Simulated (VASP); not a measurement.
# ScF3: accuracy against cost in the SCF solver and PAW data sets, part 2 of 2

Aim: find what the SCF solver and PAW data sets change for ScF3, and what they cost. The series runs use LDA. The start is a cell from a database of measured crystal structures.

VASP 6.6.1, plane waves and PAW; the level of theory is named at each step.

So far. Step 5 (SCF solver: ALGO = All): Against the first of the series the energy stays within 0.01 meV an atom; the pressure moves by +0.01 GPa, after 22 cycles in 5.8 s. Step 6 (SCF solver: ALGO = Damped): Against the first of the series the energy stays within 0.01 meV an atom and the pressure within 0.01 GPa, after 24 cycles in 5 s.

## Step 7: SCF solver: AMIX = 0.1, BMIX = 0.01

Level of this step: LDA; plane waves and PAW (Sc_sv, F) (VASP).

The input, INCAR:

```
SYSTEM = ScF3
PREC = Accurate
ENCUT = 520
EDIFF = 1E-06
NELM = 100
ISMEAR = -1
SIGMA = 0.05
LREAL = .FALSE.
ALGO = Normal
GGA = CA
NBANDS = 22
LASPH = .TRUE.
LORBIT = 11
LWAVE = .FALSE.
LCHARG = .FALSE.
KPAR = 4
ISIF = 2
AMIX = 0.1
BMIX = 0.01
```

The input, POSCAR:

```
ScF3
1.0
    4.0124500000      0.0000000000      0.0000000000
    0.0000000000      4.0124500000      0.0000000000
    0.0000000000      0.0000000000      4.0124500000
Sc F
1 3
Direct
    0.0000000000      0.0000000000      0.0000000000
    0.5000000000      0.0000000000      0.0000000000
    0.0000000000      0.5000000000      0.0000000000
    0.0000000000      0.0000000000      0.5000000000
```

The input, KPOINTS:

```
Automatic mesh
0
Gamma
7 7 7
0 0 0
```

The projector-augmented-wave data sets are Sc_sv and F (PBE family, release 64).

Run with:

```sh
mpirun -np 4 vasp_std
```

The program printed:

```text
[... set-up lines as in an earlier step ...]
 entering main loop
       N       E                     dE             d eps       ncg     rms          rms(c)
[... 5 cycles as in an earlier step ...]
DAV:   6    -0.320500754539E+02    0.18704E+01   -0.10173E+00  1416   0.144E+01    0.136E+01
DAV:   7    -0.298366534858E+02    0.22134E+01   -0.97955E+00  1372   0.470E+01    0.650E+00
DAV:   8    -0.302617660869E+02   -0.42511E+00   -0.35723E+00  1386   0.239E+01    0.705E+00
DAV:   9    -0.297447111115E+02    0.51705E+00   -0.14179E+00  1358   0.225E+01    0.110E+00
[...]
DAV:  14    -0.297354686246E+02    0.13172E-03   -0.12695E-03  1358   0.426E-01    0.620E-02
DAV:  15    -0.297354121523E+02    0.56472E-04   -0.17768E-04  1088   0.110E-01    0.177E-02
DAV:  16    -0.297354119557E+02    0.19664E-06   -0.27666E-06   844   0.142E-02
   1 F= -.29735412E+02 E0= -.29735412E+02  d E =-.489213E-10
```

Elapsed: 4.8 s, on 4 MPI ranks of AMD EPYC 9R45, shared host; peak memory 0.52 GiB; 16 s of CPU time.

From OUTCAR (step 7):

```text
  Total       -0.9124369     -0.9124369     -0.9124369      0.0000000      0.0000000      0.0000000
  in kB      -22.6299973    -22.6299973    -22.6299973      0.0000000      0.0000000      0.0000000
  external PRESSURE =     -22.6299973 kB  Pullay stress =       0.0000000 kB

  FREE ENERGIE OF THE ION-ELECTRON SYSTEM (eV)
  ---------------------------------------------------
  free  energy   TOTEN  =       -29.7354119557 eV

  energy  without entropy=      -29.7354119556  energy(sigma->0) =      -29.73541196

[... 3 parts as in an earlier step ...]

[... 1 further part left out ...]
[key lines of the parts left out:]
E-fermi :  -2.7682
```

Against the first of the series the energy stays within 0.01 meV an atom; the pressure moves by +0.20 GPa, after 16 cycles in 4.8 s.

## Step 8: SCF solver: AMIX = 0.8

Edit INCAR of step 7 so:

```diff
@@ -17,3 +17,2 @@
 ISIF = 2
-AMIX = 0.1
-BMIX = 0.01
+AMIX = 0.8
```

POSCAR is that of step 7.

KPOINTS is that of step 7.

Run with:

```sh
mpirun -np 4 vasp_std
```

The program printed:

```text
[... set-up lines as in an earlier step ...]
 entering main loop
       N       E                     dE             d eps       ncg     rms          rms(c)
[... 5 cycles as in an earlier step ...]
DAV:   6    -0.336287158486E+02    0.29174E+00   -0.54651E+01  1334   0.100E+02    0.163E+01
DAV:   7    -0.299002319218E+02    0.37285E+01   -0.20952E+01  1370   0.710E+01    0.547E+00
DAV:   8    -0.297800722774E+02    0.12016E+00   -0.12605E+00  1328   0.191E+01    0.141E+00
DAV:   9    -0.297375064403E+02    0.42566E-01   -0.15366E-01  1234   0.532E+00    0.630E-01
DAV:  10    -0.297354084323E+02    0.20980E-02   -0.86218E-03  1416   0.125E+00    0.633E-02
DAV:  11    -0.297353965568E+02    0.11876E-04   -0.41227E-04  1178   0.318E-01    0.248E-02
DAV:  12    -0.297354087921E+02   -0.12235E-04   -0.66310E-05  1062   0.648E-02    0.532E-03
DAV:  13    -0.297354089176E+02   -0.12549E-06   -0.88695E-07   638   0.132E-02
   1 F= -.29735409E+02 E0= -.29735409E+02  d E =-.514637E-10
```

Run time: 4 s. Hardware: 4 MPI ranks; peak memory 0.52 GiB; 12 s of CPU time.

Parts of OUTCAR (step 8):

```text
  Total       -0.9946016     -0.9946016     -0.9946016      0.0000000      0.0000000      0.0000000
  in kB      -24.6678238    -24.6678238    -24.6678238      0.0000000      0.0000000      0.0000000
  external PRESSURE =     -24.6678238 kB  Pullay stress =       0.0000000 kB

  FREE ENERGIE OF THE ION-ELECTRON SYSTEM (eV)
  ---------------------------------------------------
  free  energy   TOTEN  =       -29.7354089176 eV

  energy  without entropy=      -29.7354089175  energy(sigma->0) =      -29.73540892

[... 3 parts as in an earlier step ...]

[... 1 further part left out ...]
[key lines of the parts left out:]
E-fermi :  -2.7680
```

Against the first of the series the energy stays within 0.01 meV an atom and the pressure within 0.01 GPa, after 13 cycles in 4 s.

## Step 9: SCF solver: IMIX = 1, AMIX = 0.2

Edit INCAR of step 8 so:

```diff
@@ -17,2 +17,3 @@
 ISIF = 2
-AMIX = 0.8
+IMIX = 1
+AMIX = 0.2
```

POSCAR is that of step 8.

KPOINTS is that of step 8.

Run with:

```sh
mpirun -np 4 vasp_std
```

The program printed:

```text
[... set-up lines as in an earlier step ...]
 entering main loop
       N       E                     dE             d eps       ncg     rms          rms(c)
[... 5 cycles as in an earlier step ...]
DAV:   6    -0.310150458806E+02    0.29054E+01   -0.33164E+00  1416   0.251E+01    0.113E+01
DAV:   7    -0.301801820048E+02    0.83486E+00   -0.13207E+00  1436   0.147E+01    0.832E+00
DAV:   8    -0.299272193833E+02    0.25296E+00   -0.21391E-01  1386   0.719E+00    0.636E+00
DAV:   9    -0.298298701657E+02    0.97349E-01   -0.38839E-02  1378   0.389E+00    0.487E+00
[...]
DAV:  36    -0.297354046435E+02   -0.14845E-05   -0.19738E-07   626   0.537E-03    0.913E-03
DAV:  37    -0.297354057517E+02   -0.11082E-05   -0.14920E-07   608   0.474E-03    0.726E-03
DAV:  38    -0.297354065769E+02   -0.82521E-06   -0.11504E-07   614   0.395E-03
   1 F= -.29735407E+02 E0= -.29735407E+02  d E =-.551772E-10
```

The job ended after 9.2 s (4 MPI ranks; peak memory 0.5 GiB).

Parts of OUTCAR (step 9):

```text
  Total       -0.9852821     -0.9852821     -0.9852821     -0.0000000     -0.0000000      0.0000000
  in kB      -24.4366836    -24.4366836    -24.4366836     -0.0000000     -0.0000000      0.0000000
  external PRESSURE =     -24.4366836 kB  Pullay stress =       0.0000000 kB

  FREE ENERGIE OF THE ION-ELECTRON SYSTEM (eV)
  ---------------------------------------------------
  free  energy   TOTEN  =       -29.7354065769 eV

  energy  without entropy=      -29.7354065769  energy(sigma->0) =      -29.73540658

[... 3 parts as in an earlier step ...]

[... 1 further part left out ...]
[key lines of the parts left out:]
E-fermi :  -2.7727
```

Against the first of the series the energy stays within 0.01 meV an atom; the pressure moves by +0.02 GPa, after 38 cycles in 9.2 s.

## Step 10: The SCF solver series as a table

This step: convergence of LDA results with the solver; plane waves and PAW (VASP 6.6.1).

No new run; the numbers come from the runs before.

Differences are taken from the run with ALGO = Normal. Results of the series, by row:

```csv
setting,status,energy less the reference (meV/atom),pressure (GPa),gap (eV),SCF cycles,wall time (s)
ALGO = Normal,converged,0,-2.466,6.209,15,4.4
ALGO = Fast,converged,-8.75e-5,-2.497,6.208,16,5
ALGO = VeryFast,converged,2.00e-5,-2.454,6.209,22,5.8
ALGO = All,converged,6.00e-5,-2.452,6.209,22,5.8
ALGO = Damped,converged,7.25e-5,-2.464,6.209,24,5
"AMIX = 0.1, BMIX = 0.01",converged,-7.63e-4,-2.263,6.211,16,4.8
AMIX = 0.8,converged,-2.50e-6,-2.467,6.209,13,4
"IMIX = 1, AMIX = 0.2",converged,5.83e-4,-2.444,6.209,38,9.2
```

## Step 11: PAW data sets: minimal 64: Sc sv F

This step: LDA; plane waves and PAW (Sc_sv, F) (VASP 6.6.1).

Data sets differ in which electrons are valence and how hard the partial waves are.

Edit INCAR of step 9 so:

```diff
@@ -17,3 +17 @@
 ISIF = 2
-IMIX = 1
-AMIX = 0.2
```

POSCAR is that of step 9.

KPOINTS is that of step 9.

Run with:

```sh
mpirun -np 4 vasp_std
```

The program printed:

```text
[... set-up lines as in an earlier step ...]
 entering main loop
       N       E                     dE             d eps       ncg     rms          rms(c)
[... 15 cycles as in an earlier step ...]
   1 F= -.29735409E+02 E0= -.29735409E+02  d E =-.515846E-10
```

The job ended after 4.8 s (4 MPI ranks; peak memory 0.53 GiB; 15 s of CPU time).

From OUTCAR (step 11):

```text
   NELECT =      32.0000    total number of electrons

 E-fermi :  -2.7682

[... 20 parts as in an earlier step ...]

[... 2 further parts left out ...]
```

Numbers from this step:

- SCF cycles: 15
- Fermi energy: -2.768 eV
- pressure: -2.466 GPa

The series starts at -7.4339 eV an atom and -2.47 GPa, after 15 cycles in 4.8 s.

## Step 12: PAW data sets: recommended 54: Sc sv F

INCAR is that of step 11.

POSCAR is that of step 11.

KPOINTS is that of step 11.

The projector-augmented-wave data sets are Sc_sv and F (PBE family, release 54).

Run with:

```sh
mpirun -np 4 vasp_std
```

The program printed:

```text
[... set-up lines as in an earlier step ...]
 entering main loop
       N       E                     dE             d eps       ncg     rms          rms(c)
[... 15 cycles as in an earlier step ...]
   1 F= -.29735409E+02 E0= -.29735409E+02  d E =-.515846E-10
```

Wall time 5.2 s (4 MPI ranks); peak memory 0.54 GiB; 16 s of CPU time.

Parts of OUTCAR (step 12):

```text
[... 6 parts as in an earlier step ...]

[... 1 further part left out ...]
[key lines of the parts left out:]
E-fermi :  -2.7682
```

With 32 valence electrons the pressure is -2.47 GPa, +0.00 GPa from the first of the series, after 15 cycles in 5.2 s.

## Step 13: PAW data sets: GW 64: Sc sv GW F GW

This step: LDA; plane waves and PAW (Sc_sv_GW, F_GW) (VASP 6.6.1).

Edit INCAR of step 12 so:

```diff
@@ -2,3 +2,3 @@
 PREC = Accurate
-ENCUT = 520
+ENCUT = 640
 EDIFF = 1E-06
```

POSCAR is that of step 12.

KPOINTS is that of step 12.

PAW data sets: Sc_sv_GW and F_GW (PBE family, release 64).

Run with:

```sh
mpirun -np 4 vasp_std
```

The program printed:

```text
[... set-up lines as in an earlier step ...]
 entering main loop
       N       E                     dE             d eps       ncg     rms          rms(c)
DAV:   1     0.502160196007E+03    0.50216E+03   -0.17644E+04   908   0.169E+03
DAV:   2     0.143472987523E+02   -0.48781E+03   -0.45874E+03  1648   0.630E+02
DAV:   3    -0.372671477773E+02   -0.51614E+02   -0.51068E+02  1442   0.230E+02
DAV:   4    -0.380410254747E+02   -0.77388E+00   -0.77239E+00  1310   0.268E+01
[...]
DAV:  13    -0.322893127912E+02    0.51682E-04   -0.17817E-04  1444   0.231E-01    0.773E-03
DAV:  14    -0.322893143397E+02   -0.15485E-05   -0.88743E-06  1148   0.376E-02    0.523E-03
DAV:  15    -0.322893141562E+02    0.18349E-06   -0.60853E-07   668   0.958E-03
   1 F= -.32289314E+02 E0= -.32289314E+02  d E =-.466495E-10
```

Run time: 9.2 s. Hardware: 4 MPI ranks; peak memory 0.69 GiB.

OUTCAR, selected parts (step 13):

```text
  Total       -1.2614412     -1.2614412     -1.2614412     -0.0000000     -0.0000000      0.0000000
  in kB      -31.2859030    -31.2859030    -31.2859030     -0.0000000     -0.0000000      0.0000000
  external PRESSURE =     -31.2859030 kB  Pullay stress =       0.0000000 kB

 POSITION                                       TOTAL-FORCE (eV/Angst)
 -----------------------------------------------------------------------------------
      0.00000      0.00000      0.00000         0.000000      0.000000      0.000000
      2.00623      0.00000      0.00000         0.000000      0.000000      0.000000
      0.00000      2.00623      0.00000         0.000000      0.000000      0.000000
      0.00000      0.00000      2.00623         0.000000      0.000000      0.000000
 -----------------------------------------------------------------------------------
    total drift:                                0.000000      0.000000     -0.000000

  FREE ENERGIE OF THE ION-ELECTRON SYSTEM (eV)
  ---------------------------------------------------
  free  energy   TOTEN  =       -32.2893141562 eV

  energy  without entropy=      -32.2893141561  energy(sigma->0) =      -32.28931416

[... 1 part as in an earlier step ...]

[... 2 further parts left out ...]
[key lines of the parts left out:]
E-fermi :  -1.5144
```

With 32 valence electrons the pressure is -3.13 GPa, -0.66 GPa from the first of the series, after 15 cycles in 9.2 s.

## Step 14: PAW data sets: hard 64: Sc sv F h

This step: LDA; plane waves and PAW (Sc_sv, F_h) (VASP 6.6.1).

Edit INCAR of step 13 so:

```diff
@@ -2,3 +2,3 @@
 PREC = Accurate
-ENCUT = 640
+ENCUT = 1010
 EDIFF = 1E-06
```

POSCAR is that of step 13.

KPOINTS is that of step 13.

PAW data sets: Sc_sv and F_h (PBE family, release 64).

Run with:

```sh
mpirun -np 4 vasp_std
```

The program printed:

```text
[... set-up lines as in an earlier step ...]
 entering main loop
       N       E                     dE             d eps       ncg     rms          rms(c)
DAV:   1     0.578993973011E+03    0.57899E+03   -0.21996E+04   880   0.244E+03
DAV:   2     0.122263017402E+03   -0.45673E+03   -0.43881E+03   926   0.564E+02
DAV:   3    -0.226460342070E+02   -0.14491E+03   -0.13362E+03  1548   0.238E+02
DAV:   4    -0.337784174598E+02   -0.11132E+02   -0.11072E+02  1282   0.687E+01
[...]
DAV:  13    -0.297697494429E+02    0.11640E-04   -0.50805E-05  1234   0.786E-02    0.323E-02
DAV:  14    -0.297697302292E+02    0.19214E-04   -0.59527E-05  1386   0.992E-02    0.320E-03
DAV:  15    -0.297697303831E+02   -0.15387E-06   -0.24565E-06   848   0.166E-02
   1 F= -.29769730E+02 E0= -.29769730E+02  d E =-.456186E-10
```

Elapsed: 13 s, on 4 MPI ranks; peak memory 0.89 GiB.

From OUTCAR (step 14):

```text
  Total       -0.8999080     -0.8999080     -0.8999080     -0.0000000      0.0000000     -0.0000000
  in kB      -22.3192592    -22.3192592    -22.3192592     -0.0000000      0.0000000     -0.0000000
  external PRESSURE =     -22.3192592 kB  Pullay stress =       0.0000000 kB

  FREE ENERGIE OF THE ION-ELECTRON SYSTEM (eV)
  ---------------------------------------------------
  free  energy   TOTEN  =       -29.7697303831 eV

  energy  without entropy=      -29.7697303831  energy(sigma->0) =      -29.76973038

[... 2 parts as in an earlier step ...]

[... 2 further parts left out ...]
[key lines of the parts left out:]
E-fermi :  -2.3610
```

With 32 valence electrons the pressure is -2.23 GPa, +0.23 GPa from the first of the series, after 15 cycles in 13 s.

## Step 15: PAW data sets: soft 64: Sc sv F s

This step: LDA; plane waves and PAW (Sc_sv, F_s) (VASP 6.6.1).

Edit INCAR of step 14 so:

```diff
@@ -2,3 +2,3 @@
 PREC = Accurate
-ENCUT = 1010
+ENCUT = 400
 EDIFF = 1E-06
```

POSCAR is that of step 14.

KPOINTS is that of step 14.

The projector-augmented-wave data sets are Sc_sv and F_s (PBE family, release 64).

Run with:

```sh
mpirun -np 4 vasp_std
```

The program printed:

```text
[... set-up lines as in an earlier step ...]
 entering main loop
       N       E                     dE             d eps       ncg     rms          rms(c)
DAV:   1     0.333010614181E+03    0.33301E+03   -0.13611E+04   880   0.125E+03
DAV:   2    -0.164867692876E+02   -0.34950E+03   -0.33548E+03  1094   0.454E+02
DAV:   3    -0.334806037505E+02   -0.16994E+02   -0.16910E+02  1140   0.126E+02
DAV:   4    -0.338999865911E+02   -0.41938E+00   -0.41918E+00  1002   0.195E+01
[...]
DAV:  13    -0.297179804180E+02   -0.93078E-05   -0.25006E-05   928   0.545E-02    0.336E-03
DAV:  14    -0.297179814313E+02   -0.10132E-05   -0.10565E-06   730   0.135E-02    0.434E-03
DAV:  15    -0.297179814923E+02   -0.61052E-07   -0.17647E-07   590   0.502E-03
   1 F= -.29717981E+02 E0= -.29717981E+02  d E =-.531573E-10
```

Elapsed: 4.2 s, on 4 MPI ranks; peak memory 0.47 GiB.

From OUTCAR (step 15):

```text
  Total       -0.8983148     -0.8983148     -0.8983148     -0.0000000      0.0000000     -0.0000000
  in kB      -22.2797461    -22.2797461    -22.2797461     -0.0000000      0.0000000     -0.0000000
  external PRESSURE =     -22.2797461 kB  Pullay stress =       0.0000000 kB

  FREE ENERGIE OF THE ION-ELECTRON SYSTEM (eV)
  ---------------------------------------------------
  free  energy   TOTEN  =       -29.7179814923 eV

  energy  without entropy=      -29.7179814922  energy(sigma->0) =      -29.71798149

[... 2 parts as in an earlier step ...]

[... 2 further parts left out ...]
[key lines of the parts left out:]
E-fermi :  -2.5609
```

With 32 valence electrons the pressure is -2.23 GPa, +0.24 GPa from the first of the series, after 15 cycles in 4.2 s.

## Step 16: The PAW data sets series as a table

This step: convergence of LDA results with the datasets; plane waves and PAW (VASP 6.6.1).

No new run; the numbers come from the runs before.

Results of the series, by row:

```csv
setting,status,pressure (GPa),gap (eV),SCF cycles,wall time (s)
"minimal 64: Sc_sv F, 520 eV",converged,-2.466,6.209,15,4.8
"recommended 54: Sc_sv F, 520 eV",converged,-2.466,6.209,15,5.2
"gw 64: Sc_sv_GW F_GW, 640 eV",converged,-3.129,6.224,15,9.2
"hard 64: Sc_sv F_h, 1010 eV",converged,-2.232,6.218,15,13.4
"soft 64: Sc_sv F_s, 400 eV",converged,-2.228,6.202,15,4.2
```

## Step 17: Outcome

```
fewest SCF cycles                             : AMIX = 0.8 (13)
most SCF cycles among converged runs          : IMIX = 1, AMIX = 0.2 (38)
spread of the pressure over the SCF solver    : 0.234 GPa
spread of the energy over the SCF solver      : 0.00135 meV/atom
spread of the pressure over the PAW data sets : 0.901 GPa
```

What this shows: All SCF solvers that converged agree within 0.05 meV an atom. No setting beats the 4.4 s of ALGO = Normal by a fifth or more; the slowest converged run is IMIX = 1, AMIX = 0.2, at 9.2 s. On a shared host such times are rough. Yet the pressure of AMIX = 0.1, BMIX = 0.01 is +0.20 GPa off: EDIFF tests the energy, which is second order in the error of the density, while the stress is first order. The choice of data set moves the pressure between -3.13 GPa (gw 64: Sc_sv_GW F_GW) and -2.23 GPa (soft 64: Sc_sv F_s); the cutoffs differ too (1010, 400, 520 and 640 eV). The gap moves by up to 0.02 eV. Data sets differ in their zero of energy, so energies are not compared. Forces vanish by symmetry in this cell, so the series can't test them.

[Lines on the potential files, build, host, timing and source positions are cut from VASP's logs without a mark.]

[Logs are printed without paths, hosts, clocks, repeated set-up lines and the standing remarks that a program may print on its own settings, such as how far it seeks lower states.]

[Hosts, paths, dates, database ids (printed as entryN), source tags and the programs' standing remarks are cut or masked in the printed files.]

[A measured line is paired with the nearest computed mode of its activity, which favours agreement.]

[In band tables of VASP the shares of atoms and orbitals are scaled to a sum of 1 inside the atoms' spheres.]
